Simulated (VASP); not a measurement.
# FeSb: the relaxed cell at several levels

How close do the usual functionals, with and without dispersion, come to the cell of FeSb? The levels: LDA, PBEsol, r2SCAN, rev-vdW-DF2, PBEsol + D3(BJ), AM05 and HSE06. Left out of this account: 1 further run (vcrelax: it ended just at its time limit, and its output was not read). The start is a cell from a database of measured crystal structures.

Method: LDA, DFT+U (Fe d 4 eV), spin-polarised from a ferromagnetic start; plane waves and PAW (Fe, Sb), in the first sound run; inputs show where later runs differ, in VASP 6.6.1.

The database entry behind the starting cell differs from later determinations by our own check (0.1 to 0.3 % short, probably kX units), so it need not match the best structure at ambient conditions.

## (1) Starting point

It takes space group P6_3/mmc (No. 194, hexagonal). The conventional cell has a = 4.060 Å, b = 4.060 Å, c = 5.130 Å, α = 90.00°, β = 90.00°, γ = 120.00°. Nearest to Fe lie 2 Fe at 2.56 Å and 6 Sb at 2.67 Å. Nearest to Sb lie 6 Fe at 2.67 Å. Farther neighbours are not listed.

Coordinates:

```
Fe Sb
1.0
     4.06000    0.00000    0.00000
    -2.03000    3.51606    0.00000
     0.00000    0.00000    5.13000
Fe Sb
2 2
Direct
  0.00000 0.00000 0.00000
  0.00000 0.00000 0.50000
  0.33333 0.66667 0.25000
  0.66667 0.33333 0.75000
```

## (2) Magnetic order: ferromagnetic

The properties of a magnet depend on its order, so a few collinear patterns are compared first on the cell as listed, beginning with all moments parallel. LDA, the lowest rung, knows the local density alone. A Hubbard U penalises fractional filling of the localised shell, which semilocal functionals favour.

Input file INCAR:

```
SYSTEM = FeSb
PREC = Accurate
ENCUT = 400
EDIFF = 1E-06
NELM = 100
ISMEAR = -1
SIGMA = 0.05
LREAL = .FALSE.
ALGO = Normal
GGA = CA
NBANDS = 25
ISPIN = 2
MAGMOM = 3 3 0 0
LDAU = .TRUE.
LDAUTYPE = 2
LDAUL = 2 -1
LDAUU = 4 0
LDAUJ = 0 0
LDAUPRINT = 1
LASPH = .TRUE.
LMAXMIX = 4
LORBIT = 11
LWAVE = .FALSE.
LCHARG = .FALSE.
KPAR = 8
ISIF = 2
```

Input file POSCAR:

```
FeSb
1.0
    4.0600000000      0.0000000000      0.0000000000
   -2.0300000000      3.5160631394      0.0000000000
    0.0000000000      0.0000000000      5.1300000000
Fe Sb
2 2
Direct
    0.0000000000      0.0000000000      0.0000000000
    0.0000000000      0.0000000000      0.5000000000
    0.3333333333      0.6666666667      0.2500000000
    0.6666666667      0.3333333333      0.7500000000
```

Input file KPOINTS:

```
Automatic mesh
0
Gamma
6 6 5
0 0 0
```

PAW data sets: Fe and Sb (PBE family, release 64).

On the command line:

```sh
> mpirun -np 8 vasp_std
```

Log:

```text
[banner, memory and clock lines left out]
running    8 mpi-ranks, on    1 nodes
 distrk:  each k-point on    1 cores,    8 groups
 distr:  one band on    1 cores,    1 groups

 POSCAR found type information on POSCAR FeSb
 POSCAR found :  2 types and       4 ions
|                                                                             |
|           W    W    AA    RRRRR   N    N  II  N    N   GGGG   !!!           |
|           W    W   A  A   R    R  NN   N  II  NN   N  G    G  !!!           |
|           W    W  A    A  R    R  N N  N  II  N N  N  G       !!!           |
|           W WW W  AAAAAA  RRRRR   N  N N  II  N  N N  G  GGG   !            |
|           WW  WW  A    A  R   R   N   NN  II  N   NN  G    G                |
|           W    W  A    A  R    R  N    N  II  N    N   GGGG   !!!           |
|                                                                             |
|     For optimal performance we recommend to set                             |
|       NCORE = 2 up to number-of-cores-per-socket                            |
|     NCORE specifies how many cores store one orbital (NPAR=cpu/NCORE).      |
|     This setting can greatly improve the performance of VASP for DFT.       |
|     The default, NCORE=1 might be grossly inefficient on modern             |
|     multi-core architectures or massively parallel machines. Do your        |
|     Unfortunately you need to use the default for GW and RPA                |
|     calculations (for HF NCORE is supported but not extensively tested      |
|     yet).                                                                   |
|                                                                             |

|                                                                             |
|               ----> ADVICE to this user running VASP <----                  |
|                                                                             |
|     You enforced a specific xc type in the INCAR file but a different       |
|     [... a line on the potential file left out ...]
|     I HOPE YOU KNOW WHAT YOU ARE DOING!                                     |
|                                                                             |

 LDA part: xc-table for (Slater(with rela. corr.)+CA(PZ))
 , standard interpolation
 POSCAR, INCAR and KPOINTS ok, starting setup
 FFT: planning ... GRIDC
 FFT: planning ... GRID_SOFT
 FFT: planning ... GRID
 WAVECAR not read
 entering main loop
       N       E                     dE             d eps       ncg     rms          rms(c)
DAV:   1     0.142079299756E+03    0.14208E+03   -0.87974E+03  2108   0.836E+02
DAV:   2    -0.150427576742E+02   -0.15712E+03   -0.14683E+03  2167   0.210E+02
DAV:   3    -0.227698965813E+02   -0.77271E+01   -0.74637E+01  2691   0.593E+01
DAV:   4    -0.229280489915E+02   -0.15815E+00   -0.15786E+00  2381   0.822E+00
DAV:   5    -0.229327358813E+02   -0.46869E-02   -0.46865E-02  2665   0.154E+00    0.172E+01
DAV:   6    -0.239308409017E+02   -0.99811E+00   -0.22053E+01  2451   0.800E+01    0.200E+01
DAV:   7    -0.212206873249E+02    0.27102E+01   -0.91168E+00  2483   0.512E+01    0.582E+00
DAV:   8    -0.212940646017E+02   -0.73377E-01   -0.57606E-01  2647   0.389E+00    0.323E+00
DAV:   9    -0.213135584831E+02   -0.19494E-01   -0.20619E-01  2703   0.439E+00    0.119E+00
DAV:  10    -0.213349641134E+02   -0.21406E-01   -0.38815E-02  3114   0.127E+00    0.763E-01
DAV:  11    -0.213620249237E+02   -0.27061E-01   -0.51526E-02  2759   0.102E+00    0.449E-01
DAV:  12    -0.213754694148E+02   -0.13444E-01   -0.32541E-02  2950   0.709E-01    0.304E-01
DAV:  13    -0.213808389184E+02   -0.53695E-02   -0.89902E-03  2940   0.467E-01    0.274E-01
DAV:  14    -0.213902610445E+02   -0.94221E-02   -0.97189E-02  2957   0.169E+00    0.151E-01
DAV:  15    -0.213910119266E+02   -0.75088E-03   -0.28215E-03  2767   0.476E-01    0.100E-01
DAV:  16    -0.213911397899E+02   -0.12786E-03   -0.23254E-04  2584   0.139E-01    0.599E-02
DAV:  17    -0.213913846265E+02   -0.24484E-03   -0.11998E-03  3023   0.132E-01    0.431E-02
DAV:  18    -0.213914855313E+02   -0.10090E-03   -0.74991E-04  2875   0.174E-01    0.294E-02
DAV:  19    -0.213915038147E+02   -0.18283E-04   -0.94414E-05  3177   0.901E-02    0.139E-02
DAV:  20    -0.213915123731E+02   -0.85584E-05   -0.53549E-05  3082   0.461E-02    0.173E-02
DAV:  21    -0.213915134205E+02   -0.10475E-05   -0.21205E-06  1506   0.119E-02    0.165E-02
DAV:  22    -0.213915153401E+02   -0.19196E-05   -0.18437E-05  2917   0.459E-02    0.116E-02
DAV:  23    -0.213915157750E+02   -0.43489E-06   -0.22829E-05  3053   0.482E-02    0.500E-03
DAV:  24    -0.213915161351E+02   -0.36011E-06   -0.19898E-06  1304   0.908E-03
   1 F= -.21391516E+02 E0= -.21372710E+02  d E =-.376132E-01  mag=     5.4770
```

It took 14 s on 8 MPI ranks of Intel Xeon 6975P-C (Granite Rapids), shared host; peak memory 1.6 GiB; 1.8 min of CPU time.

The logs omit lines about the potential files and the build; timing stands in the text.

OUTCAR, selected parts (step 2):

```text
ion  position               nearest neighbor table
   1  0.000  0.000  0.000-   2 2.56   2 2.56   4 2.67   3 2.67   4 2.67   3 2.67   4 2.67   3 2.67

  LATTYP: Found a hexagonal cell.
 ALAT       =     4.0600000000
 C/A-ratio  =     1.2635467980

 Subroutine GETGRP returns: Found 24 space group operations
 (whereof 12 operations were pure point group operations)

The static configuration has the point symmetry D_3d.
 The point group associated with its full space group is D_6h.

 Found     21 irreducible k-points:

   k-points           NKPTS =     21   k-points in BZ     NKDIM =     21   number of bands    NBANDS=     25

   dimension x,y,z NGX =    28 NGY =   28 NGZ =   36
   dimension x,y,z NGXF=    56 NGYF=   56 NGZF=   72

   ENCUT  =  400.0 eV  29.40 Ry    5.42 a.u.   6.62  6.62  8.37*2*pi/ulx,y,z

   NELECT =      26.0000    total number of electrons

 k-points in reciprocal lattice and weights: Automatic mesh
   0.00000000  0.00000000  0.00000000       0.006
   0.16666667  0.00000000  0.00000000       0.033
   0.33333333  0.00000000  0.00000000       0.033
   0.50000000 -0.00000000  0.00000000       0.017
   0.16666667  0.16666667  0.00000000       0.033
   0.33333333  0.16666667  0.00000000       0.067
   0.33333333  0.33333333  0.00000000       0.011
   0.00000000  0.00000000  0.20000000       0.011
   0.16666667  0.00000000  0.20000000       0.067
[...]
0.33333333  0.16666667  0.40000000       0.133
   0.33333333  0.33333333  0.40000000       0.022

atom =   1  type =  1  l = 2

 onsite density matrix

spin component  1

  0.9182 -0.0000  0.0000  0.0158  0.0000
 -0.0000  0.9214  0.0000  0.0000  0.0158
  0.0000  0.0000  0.9133 -0.0000  0.0000
  0.0158  0.0000 -0.0000  0.9214 -0.0000
  0.0000  0.0158  0.0000 -0.0000  0.9182

spin component  2

  0.3373 -0.0000  0.0000 -0.1609  0.0000
 -0.0000  0.2115 -0.0000  0.0000 -0.1609
  0.0000 -0.0000  0.6979 -0.0000  0.0000
 -0.1609  0.0000 -0.0000  0.2115 -0.0000
  0.0000 -0.1609  0.0000 -0.0000  0.3373

 occupancies and eigenvectors

  o =  0.1017  v =  0.0000  0.0000  0.0000  0.0000  0.0000  0.5638 -0.0000  0.0000  0.8259 -0.0000      0.0000  0.0000  0.0000  0.0000  0.0000  0.0000  0.0000  0.0000  0.0000  0.0000
  o =  0.1017  v =  0.0000  0.0000  0.0000  0.0000  0.0000 -0.0000 -0.8259  0.0000 -0.0000 -0.5638      0.0000  0.0000  0.0000  0.0000  0.0000  0.0000  0.0000  0.0000  0.0000  0.0000
  o =  0.4471  v =  0.0000  0.0000  0.0000  0.0000  0.0000  0.8259  0.0000  0.0000 -0.5638 -0.0000      0.0000  0.0000  0.0000  0.0000  0.0000  0.0000  0.0000  0.0000  0.0000  0.0000
  o =  0.4471  v =  0.0000  0.0000  0.0000  0.0000  0.0000 -0.0000  0.5638  0.0000  0.0000 -0.8259      0.0000  0.0000  0.0000  0.0000  0.0000  0.0000  0.0000  0.0000  0.0000  0.0000
  o =  0.6979  v =  0.0000  0.0000  0.0000  0.0000  0.0000 -0.0000  0.0000 -1.0000  0.0000 -0.0000      0.0000  0.0000  0.0000  0.0000  0.0000  0.0000  0.0000  0.0000  0.0000  0.0000
  o =  0.9038  v = -0.7417 -0.0000  0.0000  0.6707  0.0000  0.0000  0.0000  0.0000  0.0000  0.0000      0.0000  0.0000  0.0000  0.0000  0.0000  0.0000  0.0000  0.0000  0.0000  0.0000
  o =  0.9038  v =  0.0000  0.6707  0.0000  0.0000 -0.7417  0.0000  0.0000  0.0000  0.0000  0.0000      0.0000  0.0000  0.0000  0.0000  0.0000  0.0000  0.0000  0.0000  0.0000  0.0000
  o =  0.9133  v =  0.0000 -0.0000  1.0000 -0.0000  0.0000  0.0000  0.0000  0.0000  0.0000  0.0000      0.0000  0.0000  0.0000  0.0000  0.0000  0.0000  0.0000  0.0000  0.0000  0.0000
  o =  0.9357  v =  0.6707 -0.0000  0.0000  0.7417  0.0000  0.0000  0.0000  0.0000  0.0000  0.0000      0.0000  0.0000  0.0000  0.0000  0.0000  0.0000  0.0000  0.0000  0.0000  0.0000
  o =  0.9357  v =  0.0000  0.7417  0.0000 -0.0000  0.6707  0.0000  0.0000  0.0000  0.0000  0.0000      0.0000  0.0000  0.0000  0.0000  0.0000  0.0000  0.0000  0.0000  0.0000  0.0000

atom =   2  type =  1  l = 2

 onsite density matrix

spin component  1

  0.9182 -0.0000 -0.0000 -0.0158  0.0000
 -0.0000  0.9214 -0.0000  0.0000 -0.0158
 -0.0000 -0.0000  0.9133  0.0000  0.0000
 -0.0158  0.0000  0.0000  0.9214  0.0000
  0.0000 -0.0158  0.0000  0.0000  0.9182

spin component  2

  0.3373  0.0000 -0.0000  0.1609  0.0000
  0.0000  0.2115  0.0000  0.0000  0.1609
 -0.0000  0.0000  0.6979  0.0000  0.0000
  0.1609  0.0000  0.0000  0.2115 -0.0000
  0.0000  0.1609  0.0000 -0.0000  0.3373

 occupancies and eigenvectors

  o =  0.1017  v =  0.0000  0.0000  0.0000  0.0000  0.0000 -0.5638 -0.0000 -0.0000  0.8259  0.0000      0.0000  0.0000  0.0000  0.0000  0.0000  0.0000  0.0000  0.0000  0.0000  0.0000
  o =  0.1017  v =  0.0000  0.0000  0.0000  0.0000  0.0000  0.0000 -0.8259 -0.0000 -0.0000  0.5638      0.0000  0.0000  0.0000  0.0000  0.0000  0.0000  0.0000  0.0000  0.0000  0.0000
  o =  0.4471  v =  0.0000  0.0000  0.0000  0.0000  0.0000  0.8259 -0.0000  0.0000  0.5638 -0.0000      0.0000  0.0000  0.0000  0.0000  0.0000  0.0000  0.0000  0.0000  0.0000  0.0000
  o =  0.4471  v =  0.0000  0.0000  0.0000  0.0000  0.0000  0.0000  0.5638 -0.0000  0.0000  0.8259      0.0000  0.0000  0.0000  0.0000  0.0000  0.0000  0.0000  0.0000  0.0000  0.0000
  o =  0.6979  v =  0.0000  0.0000  0.0000  0.0000  0.0000 -0.0000  0.0000  1.0000  0.0000  0.0000      0.0000  0.0000  0.0000  0.0000  0.0000  0.0000  0.0000  0.0000  0.0000  0.0000
  o =  0.9038  v = -0.7417 -0.0000 -0.0000 -0.6707  0.0000  0.0000  0.0000  0.0000  0.0000  0.0000      0.0000  0.0000  0.0000  0.0000  0.0000  0.0000  0.0000  0.0000  0.0000  0.0000
  o =  0.9038  v =  0.0000 -0.6707  0.0000 -0.0000 -0.7417  0.0000  0.0000  0.0000  0.0000  0.0000      0.0000  0.0000  0.0000  0.0000  0.0000  0.0000  0.0000  0.0000  0.0000  0.0000
  o =  0.9133  v =  0.0000 -0.0000 -1.0000  0.0000 -0.0000  0.0000  0.0000  0.0000  0.0000  0.0000      0.0000  0.0000  0.0000  0.0000  0.0000  0.0000  0.0000  0.0000  0.0000  0.0000
  o =  0.9357  v =  0.6707 -0.0000 -0.0000 -0.7417  0.0000  0.0000  0.0000  0.0000  0.0000  0.0000      0.0000  0.0000  0.0000  0.0000  0.0000  0.0000  0.0000  0.0000  0.0000  0.0000
  o =  0.9357  v =  0.0000 -0.7417  0.0000  0.0000  0.6707  0.0000  0.0000  0.0000  0.0000  0.0000      0.0000  0.0000  0.0000  0.0000  0.0000  0.0000  0.0000  0.0000  0.0000  0.0000

 average (electrostatic) potential at core
       1 -40.7855       2 -40.7855       3 -84.0885       4 -84.0885

 E-fermi :   8.3015

 spin component 1
 k-point     1 :       0.0000    0.0000    0.0000
  band No.  band energies     occupation
    ...
      9       3.7802      1.00000
     10       3.7802      1.00000
     11       4.5990      1.00000
     12       4.5990      1.00000
     13       6.8495      1.00000
     14       8.3319      0.35234
     15       8.3319      0.35234
     16       9.6254      0.00000
     17       9.6254      0.00000
     18      10.7348      0.00000
    ...

 k-point     2 :       0.1667    0.0000    0.0000
  band No.  band energies     occupation
    ...
     11       4.5678      1.00000
     12       4.5992      1.00000
     13       6.2265      1.00000
     14       6.7337      1.00000
     15       7.1494      1.00000
     16       8.7809      0.00007
     17      10.6108      0.00000
     18      11.0108      0.00000
     19      12.2795      0.00000
     20      13.2497      0.00000
    ...

 k-point     3 :       0.3333    0.0000    0.0000
  band No.  band energies     occupation
    ...
     12       4.5267      1.00000
     13       4.6001      1.00000
     14       5.7703      1.00000
     15       6.2484      1.00000
     16       7.3835      1.00000
     17       9.3647      0.00000
     18      11.2460      0.00000
     19      11.3955      0.00000
     20      13.5418      0.00000
     21      13.7023      0.00000
    ...

 k-point     4 :       0.5000   -0.0000    0.0000
  band No.  band energies     occupation
    ...
     12       4.9546      1.00000
     13       5.0540      1.00000
     14       5.0744      1.00000
     15       5.1500      1.00000
     16       6.2214      1.00000
     17       8.6044      0.00233
     18      11.0217      0.00000
     19      11.3661      0.00000
     20      13.1954      0.00000
     21      13.3321      0.00000
    ...

 k-point     5 :       0.1667    0.1667    0.0000
  band No.  band energies     occupation
    ...
     11       4.5320      1.00000
     12       4.6011      1.00000
     13       4.7383      1.00000
     14       5.6069      1.00000
     15       6.5046      1.00000
     16       9.2707      0.00000
     17       9.4385      0.00000
     18       9.8293      0.00000
     19      12.5479      0.00000
     20      12.8813      0.00000
    ...

 k-point     6 :       0.3333    0.1667    0.0000
  band No.  band energies     occupation
    ...
     12       4.5157      1.00000
     13       4.7014      1.00000
     14       5.2967      1.00000
     15       5.9638      1.00000
     16       7.5331      1.00000
     17       8.3648      0.22004
     18       9.5343      0.00000
     19      11.6789      0.00000
     20      12.2547      0.00000
     21      15.0904      0.00000
    ...

  Total        0.7904219      0.7904219      0.8795252      0.0000000      0.0000000      0.0000000
  in kB       17.2929649     17.2929649     19.2423814      0.0000000      0.0000000      0.0000000
  external PRESSURE =      17.9427704 kB  Pullay stress =       0.0000000 kB

  energy-cutoff  :      400.00
  volume of cell :       73.23
      direct lattice vectors                 reciprocal lattice vectors
     4.060000000  0.000000000  0.000000000     0.246305419  0.142204500  0.000000000
    -2.030000000  3.516063139  0.000000000     0.000000000  0.284409000  0.000000000
     0.000000000  0.000000000  5.130000000     0.000000000  0.000000000  0.194931774

 POSITION                                       TOTAL-FORCE (eV/Angst)
 -----------------------------------------------------------------------------------
      0.00000      0.00000      0.00000         0.000000      0.000000      0.000000
      0.00000      0.00000      2.56500         0.000000      0.000000      0.000000
     -0.00000      2.34404      1.28250        -0.000000     -0.000000      0.000000
      2.03000      1.17202      3.84750         0.000000      0.000000     -0.000000
 -----------------------------------------------------------------------------------
    total drift:                               -0.000000      0.000000      0.000000

  FREE ENERGIE OF THE ION-ELECTRON SYSTEM (eV)
  ---------------------------------------------------
  free  energy   TOTEN  =       -21.3915161351 eV

  energy  without entropy=      -21.3539029489  energy(sigma->0) =      -21.37270954

 total charge
# of ion       s       p       d       tot
------------------------------------------
    1        0.417   0.458   6.359   7.235
    2        0.417   0.458   6.359   7.235
    3        1.157   1.289   0.062   2.507
    4        1.157   1.289   0.062   2.507
--------------------------------------------------
tot          3.148   3.494  12.842  19.484

 magnetization (x)
# of ion       s       p       d       tot
------------------------------------------
    1        0.010   0.023   2.794   2.827
    2        0.010   0.023   2.794   2.827
    3        0.026  -0.082  -0.005  -0.061
    4        0.026  -0.082  -0.005  -0.061
--------------------------------------------------
tot          0.073  -0.118   5.578   5.533

[... 6 further parts left out ...]
```

The k-mesh is coarse for a metal. A U on the itinerant d states of such a compound is hard to justify; it moves the bands at the Fermi level and favours large moments. The PAW data sets were made with PBE, though LDA sets exist; this is a small mismatch.

This step gave:

```yaml
scf_cycles: 24
electrons: 26
bands: 25
irreducible_k_points: 21
symmetry_operations: 24
free_energy_toten: -21.39 eV
energy_at_zero_smearing: -21.37 eV
fermi_energy: 8.302 eV
pressure: 1.794 GPa
moment_of_the_cell_from_the_last_line_of_the_log: 5.477 μB
metallic: yes
```

Spin moment in the PAW sphere by atom:

```
atom  spin moment in the PAW sphere (μB)
 Fe1                                2.83
 Fe2                                2.83
 Sb3                               -0.06
 Sb4                               -0.06
```

The run ends ferromagnetic with a largest moment of 2.83 μB, and the mesh shows no gap.

(Part 1 of 9 ends here.)

[Lines on the potential files, build, host, timing and source positions are cut from VASP's logs without a mark.]

[Logs are printed without paths, hosts, clocks, repeated set-up lines and the standing remarks that a program may print on its own settings, such as how far it seeks lower states.]

[Hosts, paths, dates, database ids (printed as entryN), source tags and the programs' standing remarks are cut or masked in the printed files.]

[A measured line is paired with the nearest computed mode of its activity, which favours agreement.]

[In band tables of VASP the shares of atoms and orbitals are scaled to a sum of 1 inside the atoms' spheres.]
